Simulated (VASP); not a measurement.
# Li2Pt (e600) (P6/mmm) in VASP: notebook

Runs on Li2Pt (e600). Level: PBEsol. Tasks: single point, relaxation of cell and atoms.

Everything below comes from runs of VASP 6.6.1. Logs are shortened: lines on timing, memory, paths and dates and some standing lists are left out, and cuts for length are marked.

**1. The structure**

The structure is hexagonal, space group P6/mmm (No. 191). The conventional cell has a = 4.168 Å, b = 4.168 Å, c = 2.633 Å, α = 90.00°, β = 90.00°, γ = 120.00°. Li (site symmetry -6m2) is surrounded by 5 Li at 2.41 to 2.63 Å and 6 Pt at 2.74 Å. Pt (site symmetry 6/mmm) has 2 Pt at 2.63 Å and 12 Li at 2.74 Å as nearest neighbours.

**2. Single point, PBEsol**

INCAR reads:

```
PREC = Accurate
ENCUT = 520
EDIFF = 1E-7
ISMEAR = 0
SIGMA = 0.1
LREAL = False
LASPH = True
NELM = 100
ALGO = Fast
ISIF = 2
LWAVE = False
LCHARG = True
GGA = PS
LELF = True
LVHAR = True
NBANDS = 15
```

KPOINTS reads:

```
regular mesh
0
Gamma
  12 12 16
```

POSCAR reads:

```
Li2Pt
1.0
    4.1680030263      0.0000000000      0.0000000000
   -2.0840015131      3.6095965038      0.0000000000
    0.0000000000      0.0000000000      2.6330595281
Li Pt
2 1
Direct
    0.3333333333      0.6666666667      0.5000000000
    0.6666666667      0.3333333333      0.5000000000
    0.0000000000      0.0000000000      0.0000000000
```

Potentials or basis: VASP PAW PBE potentials, release 64 (Li_sv, Pt).

Started as:

```console
$ cat potpaw_PBE.64/Li_sv/POTCAR potpaw_PBE.64/Pt/POTCAR > POTCAR
$ mpirun -np 1 vasp_std > vasp.out
```

OUTCAR:

```text
PREC = Accurate
   ENCUT = 520
   EDIFF = 1E-7
   ISMEAR = 0
   LREAL = False
   LASPH = True
   NELM = 100
   ISIF = 2
   GGA = PS

 ion  position               nearest neighbor table
   1  0.333  0.667  0.500-   2 2.41   2 2.41   2 2.41   3 2.74   3 2.74   3 2.74   3 2.74   3 2.74
                             3 2.74
   2  0.667  0.333  0.500-   1 2.41   1 2.41   1 2.41   3 2.74   3 2.74   3 2.74   3 2.74   3 2.74
                             3 2.74
   3  0.000  0.000  0.000-   1 2.74   2 2.74   1 2.74   2 2.74   1 2.74   1 2.74   2 2.74   2 2.74
                             2 2.74   2 2.74   1 2.74   1 2.74

  LATTYP: Found a hexagonal cell.
 ALAT       =     4.1680030263
 C/A-ratio  =     0.6317316738

  Lattice vectors:

 A1 = (   4.1680030263,   0.0000000000,   0.0000000000)
 A2 = (  -2.0840015131,   3.6095965038,   0.0000000000)
 A3 = (   0.0000000000,   0.0000000000,   2.6330595281)

Analysis of symmetry for initial positions (statically):
=====================================================================
 Subroutine PRICEL returns:
 Original cell was already a primitive cell.

 Routine SETGRP: Setting up the symmetry group for a
 hexagonal supercell.

 Subroutine GETGRP returns: Found 24 space group operations
 (whereof 24 operations were pure point group operations)
 out of a pool of 24 trial point group operations.

The static configuration has the point symmetry D_6h.

Analysis of symmetry for dynamics (positions and initial velocities):
=====================================================================
 Subroutine PRICEL returns:
 Original cell was already a primitive cell.

 Routine SETGRP: Setting up the symmetry group for a
 hexagonal supercell.

 Subroutine GETGRP returns: Found 24 space group operations
 (whereof 24 operations were pure point group operations)
 out of a pool of 24 trial point group operations.

The dynamic configuration has the point symmetry D_6h.

 Subroutine INISYM returns: Found 24 space group operations
 (whereof 24 operations are pure point group operations),
 and found     1 'primitive' translations

----------------------------------------------------------------------------------------

                                     Primitive cell

  volume of cell :      39.6139

  direct lattice vectors                    reciprocal lattice vectors
     4.168003026  0.000000000  0.000000000     0.239923050  0.138519638  0.000000000
    -2.084001513  3.609596504  0.000000000     0.000000000  0.277039275  0.000000000
     0.000000000  0.000000000  2.633059528     0.000000000  0.000000000  0.379786324

  length of vectors
     4.168003026  4.168003026  2.633059528     0.277039275  0.277039275  0.379786324

  position of ions in fractional coordinates (direct lattice)
     0.333333333  0.666666667  0.500000000
     0.666666667  0.333333333  0.500000000
     0.000000000  0.000000000  0.000000000

  ion indices of the primitive-cell ions
   primitive index   ion index
                 1           1
                 2           2
                 3           3

----------------------------------------------------------------------------------------

 KPOINTS: regular mesh

Automatic generation of k-mesh.
 Grid dimensions read from file:
 generate k-points for:   12   12   16

 Generating k-lattice:

  Cartesian coordinates                     Fractional coordinates (reciprocal lattice)
     0.019993588  0.011543303  0.000000000     0.083333333  0.000000000  0.000000000
     0.000000000  0.023086606  0.000000000     0.000000000  0.083333333  0.000000000
     0.000000000  0.000000000  0.023736645     0.000000000  0.000000000  0.062500000

  Length of vectors
     0.023086606  0.023086606  0.023736645

  Shift w.r.t. Gamma in fractional coordinates (k-lattice)
     0.000000000  0.000000000  0.000000000

 Subroutine IBZKPT returns following result:
 ===========================================

 Found    171 irreducible k-points:

 Following reciprocal coordinates:
            Coordinates               Weight
  0.000000  0.000000  0.000000      1.000000
  0.083333  0.000000  0.000000      6.000000
  0.166667  0.000000  0.000000      6.000000
  0.250000  0.000000  0.000000      6.000000
  0.333333 -0.000000  0.000000      6.000000
  0.416667  0.000000  0.000000      6.000000
[... 16 lines left out ...]
  0.250000  0.000000  0.062500     12.000000
  0.333333 -0.000000  0.062500     12.000000
 [... further k-points ...]
   k-points           NKPTS =    171   k-points in BZ     NKDIM =    171   number of bands    NBANDS=     15
   number of dos      NEDOS =    301   number of ions     NIONS =      3
   total plane-waves  NPLWV =  20480
   dimension x,y,z NGX =    32 NGY =   32 NGZ =   20
   dimension x,y,z NGXF=    64 NGYF=   64 NGZF=   40
   ions per type =               2   1
   NGX,Y,Z   is equivalent  to a cutoff of  12.76, 12.76, 12.63 a.u.
   NGXF,Y,Z  is equivalent  to a cutoff of  25.53, 25.53, 25.26 a.u.
 SYSTEM =  unknown system
   PREC   = accura    normal or accurate (medium, high low for compatibility)
   ISTART =      0    job   : 0-new  1-cont  2-samecut
   ICHARG =      2    charge: 1-file 2-atom 10-const
   ISPIN  =      1    spin polarized calculation?
   LNONCOLLINEAR =      F non collinear calculations
   LSORBIT =      F    spin-orbit coupling
   LASPH  =      T    aspherical Exc in radial PAW
   ENCUT  =  520.0 eV  38.22 Ry    6.18 a.u.   7.75  7.75  4.90*2*pi/ulx,y,z
   NELM   =    100;   NELMIN=  2; NELMDL= -5     # of ELM steps
   EDIFF  = 0.1E-06   stopping-criterion for ELM
   LREAL  =      F    real-space projection
   EDIFFG = 0.1E-05   stopping-criterion for IOM
   NSW    =      0    number of steps for IOM
   IBRION =     -1    ionic relax: 0-MD 1-quasi-New 2-CG
   NFREE  =      0    steps in history (QN), initial steepest desc. (CG)
   ISIF   =      2    stress and relaxation
   ISYM   =      2    0-nonsym 1-usesym 2-fastsym
   POTIM  = 0.5000    time-step for ionic-motion
   TEBEG  =    0.0;   TEEND  =   0.0 temperature during run
   PSTRESS=    0.0 pullay stress
   NELECT =      16.0000    total number of electrons
   NUPDOWN=      -1.0000    fix difference up-down
   EMIN   =  10.00;   EMAX   =-10.00  energy-range for DOS
   EFERMI =   0.00;   METHOD = LEGACY
   ISMEAR =     0;   SIGMA  =   0.10  broadening in eV -4-tet -1-fermi 0-gaus
   EFERMI_NEDOS =   21; number of points for ismear=-14 and -15
   IALGO  =     68    algorithm
   IMIX   =      4    mixing-type and parameters
     AMIX     =   0.40;   BMIX     =  1.00
     AMIX_MAG =   1.60;   BMIX_MAG =  1.00
  volume/ion in A,a.u.               =      13.20        89.11
  Fermi-wavevector in a.u.,A,eV,Ry     =   1.210131  2.286816 19.924602  1.464417
  Thomas-Fermi vector in A             =   2.345687
   LORBIT       =      0    0 simple, 1 ext, 2 COOP (PROOUT), +10 PAW based schemes
   GGA     = PS    functional components
   LHFCALC =     F    Hartree Fock is set to
   AEXX    =    0.0000 exact exchange contribution
   IVDW    =     0    specifies the selected vdW correction
   LEPSILON=     F    determine dielectric tensor
   LRPA    =     F    only Hartree local field effects (RPA)
 non-spin polarized calculation
 RMM-DIIS sequential band-by-band and
 Gauss-broadening in eV      SIGMA  =   0.10
  energy-cutoff  :      520.00
  volume of cell :       39.61
 maximum number of plane-waves:      1095
 NGX is ok and might be reduce to    32
   NGX = 15   NGY = 15   NGZ =  9

 number of electron      15.9999996 magnetization

 Free energy of the ion-electron system (eV)
  ---------------------------------------------------
  ext. energy  EPLUGINS =         0.00000000
  ---------------------------------------------------
  free energy    TOTEN  =       -12.35856184 eV

  energy without entropy =      -12.35567748  energy(sigma->0) =      -12.35711966

 E-fermi :   5.3109     XC(G=0): -10.3840

 val. band max:        5.3041349865   @ k =   0.2500   0.2500   0.1250
 cond. band min:       5.3153225644   @ k =   0.0000   0.0000   0.4375
 fundamental gap:      0.0111875779
 Fermi energy:         5.3109073533

 k-point     1 :       0.0000    0.0000    0.0000
  band No.  band energies     occupation
      1     -39.7625      2.00000
      2     -39.6445      2.00000
      3      -1.5374      2.00000
      4       0.7185      2.00000
      5       1.8658      2.00000
      6       1.8658      2.00000
      7       4.6401      2.00000
      8       4.6401      2.00000
      9       9.0661      0.00000
     10       9.0661      0.00000
     11      11.7195      0.00000
     12      11.7195      0.00000
     13      14.4349      0.00000
     14      15.4526      0.00000
     15      17.3095      0.00000

 k-point     2 :       0.0833    0.0000    0.0000
  band No.  band energies     occupation
      1     -39.7606      2.00000
      2     -39.6460      2.00000
      3      -1.4970      2.00000
      4       0.7455      2.00000
      5       1.8656      2.00000
      6       1.9154      2.00000
      7       4.6314      2.00000
      8       4.6384      2.00000
      9       8.4816      0.00000
     10       8.6903      0.00000
     11      12.0884      0.00000
     12      12.1692      0.00000
     13      14.5909      0.00000
     14      15.7317      0.00000
     15      17.4220      0.00000

 k-point     3 :       0.1667    0.0000    0.0000
  band No.  band energies     occupation
      1     -39.7552      2.00000
      2     -39.6512      2.00000
      3      -1.3860      2.00000
      4       0.8287      2.00000
      5       1.8730      2.00000
      6       2.0598      2.00000
      7       4.6076      2.00000
      8       4.6338      2.00000
      9       7.3422      0.00000
     10       7.9384      0.00000
     11      12.5575      0.00000
     12      13.1460      0.00000
     13      15.0341      0.00000
     14      16.5932      0.00000
     15      17.7530      0.00000

 k-point     4 :       0.2500    0.0000    0.0000
  band No.  band energies     occupation
      1     -39.7470      2.00000
      2     -39.6592      2.00000
      3      -1.2341      2.00000
      4       0.9684      2.00000
      5       1.9187      2.00000
      6       2.2846      2.00000
      7       4.5757      2.00000
      8       4.6275      2.00000
      9       6.1298      0.00000
     10       7.1481      0.00000
     11      12.7942      0.00000
     12      14.3215      0.00000
     13      15.6741      0.00000
     14      17.9289      0.00000
     15      18.2823      0.00000
[... 307 lines left out ...]
 k-point    22 :       0.1667    0.0000    0.0625
  band No.  band energies     occupation
      1     -39.7539      2.00000
      2     -39.6500      2.00000
      3      -1.2479      2.00000
      4       0.8991      2.00000
      5       1.9079      2.00000
      6       2.0955      2.00000
      7       4.3623      2.00000
      8       4.3938      2.00000
      9       7.5793      0.00000
     10       8.1896      0.00000
     11      12.5730      0.00000
     12      13.2064      0.00000
     13      14.9436      0.00000
     14      16.4625      0.00000
     15      17.2673      0.00000

 k-point    23 :       0.2500    0.0000    0.0625
  band No.  band energies     occupation
      1     -39.7456      2.00000
      2     -39.6580      2.00000
      3      -1.0873      2.00000
      4       1.0324      2.00000
      5       1.9479      2.00000
      6       2.3157      2.00000
      7       4.2924      2.00000
      8       4.3651      2.00000
      9       6.3889      0.00000
     10       7.4172      0.00000
     11      12.7972      0.00000
     12      14.3961      0.00000
     13      15.5687      0.00000
     14      17.3754      0.00000
     15      18.1480      0.00000

 k-point    24 :       0.3333   -0.0000    0.0625
  band No.  band energies     occupation
      1     -39.7355      2.00000
      2     -39.6679      2.00000
      3      -0.9289      2.00000
      4       1.1910      2.00000
      5       2.0957      2.00000
      6       2.5828      2.00000
      7       4.1486      2.00000
      8       4.3209      2.00000
      9       5.3507      0.57372
     10       6.7545      0.00000
     11      12.8969      0.00000
     12      15.6712      0.00000
     13      16.3066      0.00000
     14      17.9428      0.00000
     15      19.5859      0.00000

 [... further k-points ...]
[... 5 lines left out ...]
  --------------------------------------------------------------------------------------
  -------------------------------------------------------------------------------------
  Total       -0.0248319     -0.0248319     -0.0532830     -0.0000000     -0.0000000      0.0000000
  in kB       -1.0043232     -1.0043232     -2.1550228     -0.0000000     -0.0000000      0.0000000
  external PRESSURE =      -1.3878897 kB  Pullay stress =       0.0000000 kB

 VOLUME and BASIS-vectors are now :
 -----------------------------------------------------------------------------
  energy-cutoff  :      520.00
  volume of cell :       39.61
      direct lattice vectors                 reciprocal lattice vectors
     4.168003026  0.000000000  0.000000000     0.239923050  0.138519638  0.000000000
    -2.084001513  3.609596504  0.000000000     0.000000000  0.277039275  0.000000000
     0.000000000  0.000000000  2.633059528     0.000000000  0.000000000  0.379786324

 POSITION                                       TOTAL-FORCE (eV/Angst)
 -----------------------------------------------------------------------------------
     -0.00000      2.40640      1.31653         0.000000      0.000000      0.000000
      2.08400      1.20320      1.31653         0.000000     -0.000000      0.000000
      0.00000      0.00000      0.00000        -0.000000      0.000000      0.000000
 -----------------------------------------------------------------------------------
    total drift:                                0.000000     -0.000000     -0.000000

  FREE ENERGIE OF THE ION-ELECTRON SYSTEM (eV)
  ---------------------------------------------------
  free  energy   TOTEN  =       -12.3585618389 eV

  energy  without entropy=      -12.3556774836  energy(sigma->0) =      -12.35711966
```

It took 70 s on 1 thread of AMD EPYC 9R45 (Zen 5), shared host; peak memory 0.2 GiB.

What came out:

```yaml
Free_energy: -12.3586 eV
Band_gap_on_the_k_mesh: none (metal or under the smearing width)
```

Caveat: the cutoff is under 1.25 times the usual one of these potentials, so pressure, stress and relaxed cells hold a basis-set (Pulay) error; the PAW data sets were made with another functional, which shifts forces and pressure a little. The run has no spin-orbit coupling, so splittings on Pt are missing.

[end of part 1 of 3]
